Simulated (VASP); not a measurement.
# Rb2NiO2 (I4/mmm) in VASP: single point with r2SCAN+U

Aim: the single point of Rb2NiO2 with r2SCAN+U.

All numbers are computed with VASP 6.6.1; they aren't measurements. Logs are shortened: lines on timing, memory, paths and dates and some standing lists are left out, and cuts for length are marked.

### 1 The cell of the first run

It takes space group I4/mmm (No. 139, tetragonal). Conventional cell: a = 4.166 Å, b = 4.166 Å, c = 13.146 Å, α = 90.00°, β = 90.00°, γ = 90.00°. Rb (site symmetry 4mm) has 5 O at 2.86 to 2.97 Å and 4 Ni at 3.58 Å and 4 Rb at 3.86 Å within 3.9 Å. Within 2.2 Å of Ni (site symmetry 4/mmm) lie 2 O at 1.67 Å. Within 2.2 Å of O (site symmetry 4mm) lie 1 Ni at 1.67 Å.

### 2 Single point, r2SCAN+U, collinear spin, ferromagnetic start

POSCAR

```
Rb2NiO2
1.0
   -2.0830001900      2.0830001900      6.5730005800
    2.0830001900     -2.0830001900      6.5730005800
    2.0830001900      2.0830001900     -6.5730005800
Rb Ni O
2 1 2
Direct
    0.3451000000      0.3451000000      0.0000000000
    0.6549000000      0.6549000000      0.0000000000
    0.0000000000      0.0000000000      0.0000000000
    0.1273000000      0.1273000000      0.0000000000
    0.8727000000      0.8727000000      0.0000000000
```

INCAR.step1

```
SYSTEM = Rb2NiO2
ALGO     = Normal         ! electronic algorithm
EDIFF    = 1E-5           ! SCF threshold, eV
ENCUT    = 660            ! plane-wave cutoff, eV
GGA      = PE             ! functional
GGA_COMPAT= .FALSE.      
ISMEAR   = 0              ! smearing method
ISPIN    = 2              ! spin polarisation
LASPH    = .TRUE.         ! aspherical terms in the spheres
LCHARG   = .FALSE.        ! write CHGCAR
LDAU     = .TRUE.         ! DFT+U
LDAUJ    = 0 0 0        
LDAUL    = -1 2 -1        ! shell
LDAUTYPE = 2            
LDAUU    = 0 1 0          ! U, eV
LMAXMIX  = 4              ! l up to which the mixer works
LREAL    = .FALSE.        ! projectors in reciprocal space
LWAVE    = .TRUE.         ! write WAVECAR
MAGMOM   = 0 0 1 0 0      ! initial moments
NBANDS   = 32             ! bands
NELM     = 200            ! most SCF steps
NUPDOWN  = 1.0            ! fixed moment
PREC     = Accurate       ! precision mode
SIGMA    = 0.05           ! smearing width, eV
```

INCAR.step2

```
SYSTEM = Rb2NiO2
ALGO     = Normal         ! electronic algorithm
EDIFF    = 1E-6           ! SCF threshold, eV
ENCUT    = 660            ! plane-wave cutoff, eV
GGA_COMPAT= .FALSE.      
ISIF     = 2              ! what is computed and relaxed
ISMEAR   = 0              ! smearing method
ISPIN    = 2              ! spin polarisation
ISTART   = 1            
LASPH    = .TRUE.         ! aspherical terms in the spheres
LCHARG   = .FALSE.        ! write CHGCAR
LDAU     = .TRUE.         ! DFT+U
LDAUJ    = 0 0 0        
LDAUL    = -1 2 -1        ! shell
LDAUPRINT= 1            
LDAUTYPE = 2            
LDAUU    = 0 1 0          ! U, eV
LMAXMIX  = 4              ! l up to which the mixer works
LMIXTAU  = .TRUE.       
LORBIT   = 11             ! projections on sites
LREAL    = .FALSE.        ! projectors in reciprocal space
LWAVE    = .FALSE.        ! write WAVECAR
MAGMOM   = 0 0 1 0 0      ! initial moments
METAGGA  = R2SCAN         ! meta-GGA
NBANDS   = 32             ! bands
NELM     = 200            ! most SCF steps
NUPDOWN  = 1.0            ! fixed moment
PREC     = Accurate       ! precision mode
SIGMA    = 0.05           ! smearing width, eV
```

KPOINTS

```
k-points
0
G
  6 6 6
  0 0 0
```

Potentials or basis: VASP PAW PBE potentials, release 64 (Rb_sv, Ni, O).

Started as:

```
$ cat potpaw_PBE.64/Rb_sv/POTCAR potpaw_PBE.64/Ni/POTCAR potpaw_PBE.64/O/POTCAR > POTCAR
$ cp INCAR.step1 INCAR
$ mpirun -np 1 vasp_std > vasp.out
$ cp INCAR.step2 INCAR
$ mpirun -np 1 vasp_std > vasp.out
```

OUTCAR:

```text
SYSTEM = Rb2NiO2
   EDIFF = 1E-6
   ENCUT = 660
   ISIF = 2
   ISMEAR = 0
   ISPIN = 2
   ISTART = 1
   LASPH = .TRUE.
   LORBIT = 11
   LREAL = .FALSE.
   METAGGA = R2SCAN
   NELM = 200
   NUPDOWN = 1.0
   PREC = Accurate

 ion  position               nearest neighbor table
   1  0.345  0.345  0.000-   4 2.86   5 2.97   5 2.97   5 2.97   5 2.97   3 3.58   3 3.58   3 3.58
                             3 3.58   2 3.86   2 3.86   2 3.86   2 3.86   2 4.07
   2  0.655  0.655  0.000-   5 2.86   4 2.97   4 2.97   4 2.97   4 2.97   3 3.58   3 3.58   3 3.58
                             3 3.58   1 3.86   1 3.86   1 3.86   1 3.86   1 4.07
   3  0.000  0.000  0.000-   4 1.67   5 1.67   1 3.58   2 3.58   2 3.58   2 3.58   1 3.58   1 3.58
                             2 3.58   1 3.58
   4  0.127  0.127  0.000-   3 1.67   1 2.86   2 2.97   2 2.97   2 2.97   2 2.97
   5  0.873  0.873  0.000-   3 1.67   2 2.86   1 2.97   1 2.97   1 2.97   1 2.97

  LATTYP: Found a body centered tetragonal cell.
 ALAT       =     4.1660003800
 C/A-ratio  =     3.1555448778

  Lattice vectors:

 A1 = (  -2.0830001900,   2.0830001900,   6.5730005800)
 A2 = (   2.0830001900,  -2.0830001900,   6.5730005800)
 A3 = (   2.0830001900,   2.0830001900,  -6.5730005800)

Analysis of symmetry for initial positions (statically):
=====================================================================
 Subroutine PRICEL returns:
 Original cell was already a primitive cell.

 Routine SETGRP: Setting up the symmetry group for a
 body centered tetragonal supercell.

 Subroutine GETGRP returns: Found 16 space group operations
 (whereof 16 operations were pure point group operations)
 out of a pool of 16 trial point group operations.

The static configuration has the point symmetry D_4h.

Analysis of symmetry for dynamics (positions and initial velocities):
=====================================================================
 Subroutine PRICEL returns:
 Original cell was already a primitive cell.

 Routine SETGRP: Setting up the symmetry group for a
 body centered tetragonal supercell.

 Subroutine GETGRP returns: Found 16 space group operations
 (whereof 16 operations were pure point group operations)
 out of a pool of 16 trial point group operations.

The dynamic configuration has the point symmetry D_4h.

Analysis of structural, dynamic, and magnetic symmetry:
=====================================================================
 Subroutine PRICEL returns:
 Original cell was already a primitive cell.

 Routine SETGRP: Setting up the symmetry group for a
 body centered tetragonal supercell.

 Subroutine GETGRP returns: Found 16 space group operations
 (whereof 16 operations were pure point group operations)
 out of a pool of 16 trial point group operations.

The overall configuration has the point symmetry D_4h.

 Subroutine INISYM returns: Found 16 space group operations
 (whereof 16 operations are pure point group operations),
 and found     1 'primitive' translations

----------------------------------------------------------------------------------------

                                     Primitive cell

  volume of cell :     114.0781

  direct lattice vectors                    reciprocal lattice vectors
    -2.083000190  2.083000190  6.573000580     0.000000000  0.240038384  0.076068759
     2.083000190 -2.083000190  6.573000580     0.240038384  0.000000000  0.076068759
     2.083000190  2.083000190 -6.573000580     0.240038384  0.240038384  0.000000000

  length of vectors
     7.202924143  7.202924143  7.202924143     0.251803261  0.251803261  0.339465538

  position of ions in fractional coordinates (direct lattice)
     0.345100000  0.345100000  0.000000000
     0.654900000  0.654900000  0.000000000
     0.000000000  0.000000000  0.000000000
     0.127300000  0.127300000  0.000000000
[... 94 lines left out ...]
   EMIN   =  10.00;   EMAX   =-10.00  energy-range for DOS
   EFERMI =   0.00;   METHOD = LEGACY
   ISMEAR =     0;   SIGMA  =   0.05  broadening in eV -4-tet -1-fermi 0-gaus
   EFERMI_NEDOS =   21; number of points for ismear=-14 and -15
   IALGO  =     38    algorithm
   IMIX   =      4    mixing-type and parameters
     AMIX     =   0.40;   BMIX     =  1.00
     AMIX_MAG =   1.60;   BMIX_MAG =  1.00
  volume/ion in A,a.u.               =      22.82       153.97
  Fermi-wavevector in a.u.,A,eV,Ry     =   1.154412  2.181522 18.132028  1.332666
  Thomas-Fermi vector in A             =   2.291048
   LORBIT       =     11    0 simple, 1 ext, 2 COOP (PROOUT), +10 PAW based schemes
 LDA+U is selected, type is set to LDAUTYPE =  2
   angular momentum for each species LDAUL =    -1    2   -1
   U (eV)           for each species LDAUU =   0.0  1.0  0.0
   J (eV)           for each species LDAUJ =   0.0  0.0  0.0
   METAGGA = R2SCAN    functional components
   LHFCALC =     F    Hartree Fock is set to
   AEXX    =    0.0000 exact exchange contribution
   IVDW    =     0    specifies the selected vdW correction
   LEPSILON=     F    determine dielectric tensor
   LRPA    =     F    only Hartree local field effects (RPA)
 spin polarized calculation
 Gauss-broadening in eV      SIGMA  =   0.05
  energy-cutoff  :      660.00
  volume of cell :      114.08
 maximum number of plane-waves:      4419
   NGX = 31   NGY = 31   NGZ = 31

atom =   3  type =  2  l = 2

 onsite density matrix

spin component  1

  0.9464  0.0000  0.0000  0.0000  0.0000
  0.0000  0.8935  0.0000  0.0000 -0.0000
  0.0000  0.0000  0.8831 -0.0000  0.0000
  0.0000  0.0000 -0.0000  0.8935  0.0000
  0.0000 -0.0000  0.0000  0.0000  0.9462

spin component  2

  0.9400 -0.0000  0.0000 -0.0000  0.0000
 -0.0000  0.5074 -0.0000  0.0000 -0.0000
  0.0000 -0.0000  0.8645  0.0000  0.0000
 -0.0000  0.0000  0.0000  0.5074  0.0000
  0.0000 -0.0000  0.0000  0.0000  0.9397

 occupancies and eigenvectors

  o =  0.5074  v =  0.0000  0.0000  0.0000  0.0000  0.0000  0.0000 -0.2366  0.0000 -0.9716  0.0000      0.0000  0.0000  0.0000  0.0000  0.0000  0.0000  0.0000  0.0000  0.0000  0.0000
  o =  0.5074  v =  0.0000  0.0000  0.0000  0.0000  0.0000  0.0000 -0.9716  0.0000  0.2366  0.0000      0.0000  0.0000  0.0000  0.0000  0.0000  0.0000  0.0000  0.0000  0.0000  0.0000
  o =  0.8645  v =  0.0000  0.0000  0.0000  0.0000  0.0000  0.0000  0.0000  1.0000  0.0000 -0.0000      0.0000  0.0000  0.0000  0.0000  0.0000  0.0000  0.0000  0.0000  0.0000  0.0000
  o =  0.8831  v =  0.0000 -0.0000 -1.0000 -0.0000  0.0000  0.0000  0.0000  0.0000  0.0000  0.0000      0.0000  0.0000  0.0000  0.0000  0.0000  0.0000  0.0000  0.0000  0.0000  0.0000
  o =  0.8935  v =  0.0000  0.9121 -0.0000  0.4100  0.0000  0.0000  0.0000  0.0000  0.0000  0.0000      0.0000  0.0000  0.0000  0.0000  0.0000  0.0000  0.0000  0.0000  0.0000  0.0000
  o =  0.8935  v =  0.0000  0.4100  0.0000 -0.9121 -0.0000  0.0000  0.0000  0.0000  0.0000  0.0000      0.0000  0.0000  0.0000  0.0000  0.0000  0.0000  0.0000  0.0000  0.0000  0.0000
  o =  0.9397  v =  0.0000  0.0000  0.0000  0.0000  0.0000  0.0000  0.0000  0.0000  0.0000  1.0000      0.0000  0.0000  0.0000  0.0000  0.0000  0.0000  0.0000  0.0000  0.0000  0.0000
  o =  0.9400  v =  0.0000  0.0000  0.0000  0.0000  0.0000  1.0000  0.0000  0.0000  0.0000  0.0000      0.0000  0.0000  0.0000  0.0000  0.0000  0.0000  0.0000  0.0000  0.0000  0.0000
  o =  0.9462  v =  0.0000 -0.0000  0.0000 -0.0000  1.0000  0.0000  0.0000  0.0000  0.0000  0.0000      0.0000  0.0000  0.0000  0.0000  0.0000  0.0000  0.0000  0.0000  0.0000  0.0000
  o =  0.9464  v =  1.0000  0.0000  0.0000  0.0000  0.0000  0.0000  0.0000  0.0000  0.0000  0.0000      0.0000  0.0000  0.0000  0.0000  0.0000  0.0000  0.0000  0.0000  0.0000  0.0000

 number of electron      39.9999995 magnetization       1.0000000

 Free energy of the ion-electron system (eV)
  ---------------------------------------------------
  ext. energy  EPLUGINS =         0.00000000
  ---------------------------------------------------
  free energy    TOTEN  =       -56.82891227 eV

  energy without entropy =      -56.81068263  energy(sigma->0) =      -56.81979745

 E-fermi :   1.7889     XC(G=0):  -8.9113

 val. band max:        1.7848386861   @ k =   0.5000   0.5000   0.1667
 cond. band min:       0.3810371931   @ k =  -0.3333   0.5000   0.3333
 fundamental gap:     -1.4038014930
 Fermi energy:         0.3661194892

 spin component 1

 k-point     1 :       0.0000    0.0000    0.0000
  band No.  band energies     occupation
      1     -26.4492      1.00000
      2     -26.3461      1.00000
      3     -17.8185      1.00000
      4     -17.2983      1.00000
      5     -10.4210      1.00000
      6      -9.9804      1.00000
[... 1673 lines left out ...]
     31      10.2497      0.00000
     32      10.7506      0.00000

 [... further k-points ...]

------------------------ aborting loop because EDIFF is reached ----------------------------------------

  FORCE on cell =-STRESS in cart. coord.  units (eV):
  Direction    XX          YY          ZZ          XY          YZ          ZX
  --------------------------------------------------------------------------------------
  -------------------------------------------------------------------------------------
  Total       -0.6072961     -0.6072961      1.2495278      0.0000000      0.0000000      0.0000000
  in kB       -8.5292094     -8.5292094     17.5490752      0.0000000      0.0000000      0.0000000
  external PRESSURE =       0.1635521 kB  Pullay stress =       0.0000000 kB

 VOLUME and BASIS-vectors are now :
 -----------------------------------------------------------------------------
  energy-cutoff  :      660.00
  volume of cell :      114.08
      direct lattice vectors                 reciprocal lattice vectors
    -2.083000190  2.083000190  6.573000580     0.000000000  0.240038384  0.076068759
     2.083000190 -2.083000190  6.573000580     0.240038384  0.000000000  0.076068759
     2.083000190  2.083000190 -6.573000580     0.240038384  0.240038384  0.000000000

 POSITION                                       TOTAL-FORCE (eV/Angst)
 -----------------------------------------------------------------------------------
      0.00000      0.00000      4.53669        -0.000000     -0.000000      0.134997
      0.00000      0.00000      8.60932         0.000000      0.000000     -0.134997
      0.00000      0.00000      0.00000         0.000000      0.000000      0.000000
      0.00000      0.00000      1.67349         0.000000      0.000000      0.506645
      0.00000      0.00000     11.47252        -0.000000     -0.000000     -0.506645
 -----------------------------------------------------------------------------------
    total drift:                                0.000000      0.000000     -0.000000

  FREE ENERGIE OF THE ION-ELECTRON SYSTEM (eV)
  ---------------------------------------------------
  free  energy   TOTEN  =       -56.8289122657 eV

  energy  without entropy=      -56.8106826311  energy(sigma->0) =      -56.81979745

 total charge

# of ion       s       p       d       tot
------------------------------------------
    1        1.944   5.403   0.031   7.377
    2        1.944   5.403   0.031   7.377
    3        0.649   0.649   8.291   9.588
    4        1.570   3.396   0.000   4.966
    5        1.570   3.396   0.000   4.966
--------------------------------------------------
tot          7.677  18.247   8.352  34.275

 magnetization (x)

# of ion       s       p       d       tot
------------------------------------------
    1       -0.000  -0.001   0.000  -0.001
    2       -0.000  -0.001   0.000  -0.001
    3        0.000  -0.003   0.805   0.802
    4        0.002   0.096   0.000   0.098
    5        0.002   0.096   0.000   0.098
--------------------------------------------------
tot          0.003   0.185   0.805   0.994
```

Wall time 86 min (1 thread of Intel Xeon 8259CL, shared host); peak memory 0.9 GiB.

Results:

```yaml
Free_energy: -56.8289 eV
Pressure: 0.0 GPa
Largest_force: 0.507 eV/Å
Net_moment: 1.00 μB per cell
Site_moments: Rb -0.00; Ni +0.80; O +0.10 μB
Valence_electrons_inside_the_program's_atomic_spheres: Rb 7.38; Ni 9.59; O 4.97
```

Forces on the atoms (eV/Å):
```
Rb   0.000  0.000  0.135
Rb   0.000  0.000 -0.135
Ni   0.000  0.000  0.000
O    0.000  0.000  0.507
O    0.000  0.000 -0.507
```

Eigenvalues of the final occupation matrices:
| site | spin | trace | eigenvalues |
| --- | --- | --- | --- |
| site 3 d | 1 | 4.56 | 0.88 0.89 0.89 0.95 0.95 |
| site 3 d | 2 | 3.76 | 0.51 0.51 0.86 0.94 0.94 |

Caveat: the PAW data sets were made with another functional, which shifts forces and pressure a little; the total moment is fixed, so each spin has its own Fermi level and the state may be an excited one; a cell with one magnetic atom can't hold antiferromagnetic order, which such compounds often take. The state reached can hang on the start; a lower one may exist.
